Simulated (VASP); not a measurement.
# LiGa (Fd-3m) in VASP: single point with PBEsol

Aim: the single point of LiGa with PBEsol.

All numbers are computed with VASP 6.6.1; they aren't measurements. Logs are shortened: lines on timing, memory, paths and dates and some standing lists are left out, and cuts for length are marked.

## 1. The cell of the first run

It takes space group Fd-3m (No. 227, cubic). Conventional cell: a = 6.156 Å, b = 6.156 Å, c = 6.156 Å, α = 90.00°, β = 90.00°, γ = 90.00°. Within 3.5 Å of Li (site symmetry -43m) lie 10 Ga at 2.67 to 3.08 Å and 4 Li at 2.67 Å. Within 3.5 Å of Ga (site symmetry -43m) lie 4 Ga at 2.67 Å and 10 Li at 2.67 to 3.08 Å.

## 2. Single point, PBEsol

POSCAR

```
LiGa
1.0
    0.0000000000      3.0778655951      3.0778655951
    3.0778655951      0.0000000000      3.0778655951
    3.0778655951      3.0778655951      0.0000000000
Li Ga
2 2
Direct
    0.0000000000      0.0000000000      0.0000000000
    0.2500000000      0.2500000000      0.2500000000
    0.5000000000      0.5000000000      0.5000000000
    0.7500000000      0.7500000000      0.7500000000
```

INCAR.step1

```
SYSTEM = LiGa
PREC     = Accurate       ! precision mode
ENCUT    = 520            ! plane-wave cutoff, eV
EDIFF    = 1E-6           ! SCF threshold, eV
ISMEAR   = 0              ! smearing method
SIGMA    = 0.1            ! smearing width, eV
LREAL    = .False.        ! projectors in reciprocal space
LASPH    = .True.         ! aspherical terms in the spheres
NELM     = 80             ! most SCF steps
ALGO     = Normal         ! electronic algorithm
ISIF     = 2              ! what is computed and relaxed
LWAVE    = .False.        ! write WAVECAR
LCHARG   = .True.         ! write CHGCAR
GGA      = PS             ! functional
NBANDS   = 24             ! bands
```

KPOINTS.step1

```
Automatic mesh
0
Gamma
  12 12 12
  0 0 0
```

INCAR.step2

```
SYSTEM = LiGa
PREC     = Accurate       ! precision mode
ENCUT    = 520            ! plane-wave cutoff, eV
EDIFF    = 1E-6           ! SCF threshold, eV
ISMEAR   = -5             ! smearing method
SIGMA    = 0.1            ! smearing width, eV
LREAL    = .False.        ! projectors in reciprocal space
LASPH    = .True.         ! aspherical terms in the spheres
NELM     = 80             ! most SCF steps
ALGO     = Normal         ! electronic algorithm
ISIF     = 2              ! what is computed and relaxed
LWAVE    = .False.        ! write WAVECAR
LCHARG   = .False.        ! write CHGCAR
GGA      = PS             ! functional
LORBIT   = 11             ! projections on sites
NEDOS    = 2001           ! points of the DOS
ICHARG   = 11             ! starting density
```

KPOINTS.step2

```
Automatic mesh
0
Gamma
  18 18 18
  0 0 0
```

Potentials or basis: VASP PAW PBE potentials, release 64 (Li_sv, Ga_d).

Started as:

```sh
cat potpaw_PBE.64/Li_sv/POTCAR potpaw_PBE.64/Ga_d/POTCAR > POTCAR
cp INCAR.step1 INCAR
cp KPOINTS.step1 KPOINTS
mpirun -np 1 vasp_std > vasp.out
cp INCAR.step2 INCAR
cp KPOINTS.step2 KPOINTS
mpirun -np 1 vasp_std > vasp.out
```

OUTCAR:

```text
SYSTEM = LiGa
   PREC = Accurate
   ENCUT = 520
   EDIFF = 1E-6
   ISMEAR = -5
   LREAL = .False.
   LASPH = .True.
   NELM = 80
   ISIF = 2
   GGA = PS
   LORBIT = 11
   ICHARG = 11

 ion  position               nearest neighbor table
   1  0.000  0.000  0.000-   4 2.67   4 2.67   4 2.67   4 2.67
   2  0.250  0.250  0.250-   3 2.67   3 2.67   3 2.67   3 2.67
   3  0.500  0.500  0.500-   2 2.67   2 2.67   2 2.67   4 2.67   4 2.67   4 2.67   4 2.67   2 2.67

   4  0.750  0.750  0.750-   3 2.67   3 2.67   3 2.67   1 2.67   1 2.67   1 2.67   3 2.67   1 2.67

  LATTYP: Found a face centered cubic cell.
 ALAT       =     6.1557311902

  Lattice vectors:

 A1 = (   0.0000000000,   3.0778655951,   3.0778655951)
 A2 = (   3.0778655951,   0.0000000000,   3.0778655951)
 A3 = (   3.0778655951,   3.0778655951,   0.0000000000)

Analysis of symmetry for initial positions (statically):
=====================================================================
 Subroutine PRICEL returns:
 Original cell was already a primitive cell.

 Routine SETGRP: Setting up the symmetry group for a
 face centered cubic supercell.

 Subroutine GETGRP returns: Found 48 space group operations
 (whereof 24 operations were pure point group operations)
 out of a pool of 48 trial point group operations.

The static configuration has the point symmetry T_d .
 The point group associated with its full space group is O_h .

Analysis of symmetry for dynamics (positions and initial velocities):
=====================================================================
 Subroutine PRICEL returns:
 Original cell was already a primitive cell.

 Routine SETGRP: Setting up the symmetry group for a
 face centered cubic supercell.

 Subroutine GETGRP returns: Found 48 space group operations
 (whereof 24 operations were pure point group operations)
 out of a pool of 48 trial point group operations.

The dynamic configuration has the point symmetry T_d .
 The point group associated with its full space group is O_h .

 Subroutine INISYM returns: Found 48 space group operations
 (whereof 24 operations are pure point group operations),
 and found     1 'primitive' translations

----------------------------------------------------------------------------------------

                                     Primitive cell

  volume of cell :      58.3148

  direct lattice vectors                    reciprocal lattice vectors
     0.000000000  3.077865595  3.077865595    -0.162450239  0.162450239  0.162450239
     3.077865595  0.000000000  3.077865595     0.162450239 -0.162450239  0.162450239
     3.077865595  3.077865595  0.000000000     0.162450239  0.162450239 -0.162450239

  length of vectors
     4.352759268  4.352759268  4.352759268     0.281372067  0.281372067  0.281372067

  position of ions in fractional coordinates (direct lattice)
     0.000000000  0.000000000  0.000000000
     0.250000000  0.250000000  0.250000000
     0.500000000  0.500000000  0.500000000
     0.750000000  0.750000000  0.750000000

  ion indices of the primitive-cell ions
   primitive index   ion index
                 1           1
                 2           2
                 3           3
                 4           4

----------------------------------------------------------------------------------------

 KPOINTS: Automatic mesh

Automatic generation of k-mesh.
 Grid dimensions read from file:
 generate k-points for:   18   18   18

 Generating k-lattice:

  Cartesian coordinates                     Fractional coordinates (reciprocal lattice)
    -0.009025013  0.009025013  0.009025013     0.055555556  0.000000000  0.000000000
     0.009025013 -0.009025013  0.009025013     0.000000000  0.055555556  0.000000000
     0.009025013  0.009025013 -0.009025013     0.000000000  0.000000000  0.055555556

  Length of vectors
     0.015631781  0.015631781  0.015631781

  Shift w.r.t. Gamma in fractional coordinates (k-lattice)
     0.000000000  0.000000000  0.000000000

 TETIRR: Found    806 inequivalent tetrahedra from    34992

 Subroutine IBZKPT returns following result:
 ===========================================

 Found    195 irreducible k-points:

 Following reciprocal coordinates:
            Coordinates               Weight
  0.000000  0.000000  0.000000      1.000000
  0.055556  0.000000  0.000000      8.000000
  0.111111  0.000000  0.000000      8.000000
  0.166667  0.000000  0.000000      8.000000
  0.222222  0.000000  0.000000      8.000000
  0.277778  0.000000  0.000000      8.000000
[... 16 lines left out ...]
 -0.277778  0.055556  0.000000     24.000000
 -0.222222  0.055556  0.000000     24.000000
 [... further k-points ...]
   k-points           NKPTS =    195   k-points in BZ     NKDIM =    195   number of bands    NBANDS=     20
   number of dos      NEDOS =   2001   number of ions     NIONS =      4
   total plane-waves  NPLWV =  32768
   dimension x,y,z NGX =    32 NGY =   32 NGZ =   32
   dimension x,y,z NGXF=    64 NGYF=   64 NGZF=   64
   ions per type =               2   2
   NGX,Y,Z   is equivalent  to a cutoff of  12.22, 12.22, 12.22 a.u.
   NGXF,Y,Z  is equivalent  to a cutoff of  24.44, 24.44, 24.44 a.u.
 SYSTEM =  LiGa
   PREC   = accura    normal or accurate (medium, high low for compatibility)
   ISTART =      0    job   : 0-new  1-cont  2-samecut
   ICHARG =     11    charge: 1-file 2-atom 10-const
   ISPIN  =      1    spin polarized calculation?
   LNONCOLLINEAR =      F non collinear calculations
   LSORBIT =      F    spin-orbit coupling
   LASPH  =      T    aspherical Exc in radial PAW
   ENCUT  =  520.0 eV  38.22 Ry    6.18 a.u.   8.09  8.09  8.09*2*pi/ulx,y,z
   NELM   =     80;   NELMIN=  2; NELMDL=  0     # of ELM steps
   EDIFF  = 0.1E-05   stopping-criterion for ELM
   LREAL  =      F    real-space projection
   EDIFFG = 0.1E-04   stopping-criterion for IOM
   NSW    =      0    number of steps for IOM
   IBRION =     -1    ionic relax: 0-MD 1-quasi-New 2-CG
   NFREE  =      0    steps in history (QN), initial steepest desc. (CG)
   ISIF   =      2    stress and relaxation
   ISYM   =      2    0-nonsym 1-usesym 2-fastsym
   POTIM  = 0.5000    time-step for ionic-motion
   TEBEG  =    0.0;   TEEND  =   0.0 temperature during run
   PSTRESS=    0.0 pullay stress
   NELECT =      32.0000    total number of electrons
   NUPDOWN=      -1.0000    fix difference up-down
   EMIN   =  10.00;   EMAX   =-10.00  energy-range for DOS
   EFERMI =   0.00;   METHOD = LEGACY
   ISMEAR =    -5;   SIGMA  =   0.10  broadening in eV -4-tet -1-fermi 0-gaus
   EFERMI_NEDOS =   21; number of points for ismear=-14 and -15
   IALGO  =     38    algorithm
   IMIX   =      4    mixing-type and parameters
     AMIX     =   0.40;   BMIX     =  1.00
     AMIX_MAG =   1.60;   BMIX_MAG =  1.00
  volume/ion in A,a.u.               =      14.58        98.38
  Fermi-wavevector in a.u.,A,eV,Ry     =   1.340289  2.532779 24.441166  1.796375
  Thomas-Fermi vector in A             =   2.468614
   LORBIT       =     11    0 simple, 1 ext, 2 COOP (PROOUT), +10 PAW based schemes
   GGA     = PS    functional components
   LHFCALC =     F    Hartree Fock is set to
   AEXX    =    0.0000 exact exchange contribution
   IVDW    =     0    specifies the selected vdW correction
   LEPSILON=     F    determine dielectric tensor
   LRPA    =     F    only Hartree local field effects (RPA)
 non-spin polarized calculation
 Fermi weights with tetrahedron method with Bloechl corrections
  energy-cutoff  :      520.00
  volume of cell :       58.31
 maximum number of plane-waves:      1591

 number of electron      31.9999969 magnetization

 Free energy of the ion-electron system (eV)
  ---------------------------------------------------
  ext. energy  EPLUGINS =         0.00000000
  ---------------------------------------------------
  free energy    TOTEN  =       -12.00846353 eV

  energy without entropy =      -12.00846353  energy(sigma->0) =      -12.00846353

 E-fermi :   5.5682     XC(G=0): -10.2760

 val. band max:        5.9668353317   @ k =   0.0000   0.0000   0.0000
 cond. band min:       5.4642763223   @ k =   0.5000   0.0000   0.0000
 fundamental gap:     -0.5025590094
 Fermi energy:         5.5681923132

 k-point     1 :       0.0000    0.0000    0.0000
  band No.  band energies     occupation
      1     -41.1840      2.00000
      2     -41.1263      2.00000
      3     -10.0888      2.00000
      4     -10.0888      2.00000
      5     -10.0888      2.00000
      6     -10.0656      2.00000
[... 12 lines left out ...]
     19       6.4959      0.00000
     20       6.4959      0.00000

 k-point     2 :       0.0556    0.0000    0.0000
  band No.  band energies     occupation
      1     -41.1835      2.00000
      2     -41.1265      2.00000
      3     -10.0928      2.00000
      4     -10.0928      2.00000
      5     -10.0883      2.00000
      6     -10.0605      2.00000
[... 12 lines left out ...]
     19       6.7526      0.00000
     20       7.3212      0.00000

 k-point     3 :       0.1111    0.0000    0.0000
  band No.  band energies     occupation
      1     -41.1824      2.00000
      2     -41.1275      2.00000
      3     -10.0999      2.00000
      4     -10.0999      2.00000
      5     -10.0868      2.00000
      6     -10.0508      2.00000
[... 12 lines left out ...]
     19       7.1531      0.00000
     20       8.4169      0.00000

 k-point     4 :       0.1667    0.0000    0.0000
  band No.  band energies     occupation
      1     -41.1809      2.00000
      2     -41.1290      2.00000
      3     -10.1061      2.00000
      4     -10.1061      2.00000
      5     -10.0846      2.00000
      6     -10.0408      2.00000
[... 429 lines left out ...]
 k-point    23 :      -0.2778    0.0556    0.0000
  band No.  band energies     occupation
      1     -41.1753      2.00000
      2     -41.1345      2.00000
      3     -10.1188      2.00000
      4     -10.1103      2.00000
      5     -10.0776      2.00000
      6     -10.0300      2.00000
[... 12 lines left out ...]
     19       7.4557      0.00000
     20       9.6502      0.00000

 k-point    24 :      -0.2222    0.0556    0.0000
  band No.  band energies     occupation
      1     -41.1778      2.00000
      2     -41.1321      2.00000
      3     -10.1172      2.00000
      4     -10.1071      2.00000
      5     -10.0813      2.00000
      6     -10.0346      2.00000
[... 12 lines left out ...]
     19       7.7575      0.00000
     20       8.9974      0.00000

 [... further k-points ...]

------------------------ aborting loop because EDIFF is reached ----------------------------------------

  FORCE on cell =-STRESS in cart. coord.  units (eV):
  Direction    XX          YY          ZZ          XY          YZ          ZX
  --------------------------------------------------------------------------------------
  -------------------------------------------------------------------------------------
  Total       -0.0356961     -0.0356961     -0.0356961     -0.0000000      0.0000000      0.0000000
  in kB       -0.9807354     -0.9807354     -0.9807354     -0.0000000      0.0000000      0.0000000
  external PRESSURE =      -0.9807354 kB  Pullay stress =       0.0000000 kB

 VOLUME and BASIS-vectors are now :
 -----------------------------------------------------------------------------
  energy-cutoff  :      520.00
  volume of cell :       58.31
      direct lattice vectors                 reciprocal lattice vectors
     0.000000000  3.077865595  3.077865595    -0.162450239  0.162450239  0.162450239
     3.077865595  0.000000000  3.077865595     0.162450239 -0.162450239  0.162450239
     3.077865595  3.077865595  0.000000000     0.162450239  0.162450239 -0.162450239

 POSITION                                       TOTAL-FORCE (eV/Angst)
 -----------------------------------------------------------------------------------
      0.00000      0.00000      0.00000        -0.000000      0.000000      0.000000
      1.53893      1.53893      1.53893        -0.000000      0.000000      0.000000
      3.07787      3.07787      3.07787         0.000000      0.000000     -0.000000
      4.61680      4.61680      4.61680        -0.000000     -0.000000     -0.000000
 -----------------------------------------------------------------------------------
    total drift:                               -0.000000     -0.000000      0.000000

  FREE ENERGIE OF THE ION-ELECTRON SYSTEM (eV)
  ---------------------------------------------------
  free  energy   TOTEN  =       -12.0084635330 eV

  energy  without entropy=      -12.0084635330  energy(sigma->0) =      -12.00846353

 total charge

# of ion       s       p       d       tot
------------------------------------------
    1        2.024   0.075   0.000   2.098
    2        2.024   0.075   0.000   2.098
    3        0.906   0.829   9.937  11.672
    4        0.906   0.829   9.937  11.672
--------------------------------------------------
tot          5.860   1.808  19.873  27.541
```

It took 2.8 min on 1 thread of Intel Xeon Platinum 8488C (Sapphire Rapids), shared host; peak memory 0.31 GiB.

Results:

```yaml
Valence_electrons_inside_the_program's_atomic_spheres: Li 2.10; Ga 11.67
```

Caveat: the cutoff is under 1.25 times the usual one of these potentials, so pressure, stress and relaxed cells hold a basis-set (Pulay) error; the PAW data sets were made with another functional, which shifts forces and pressure a little.
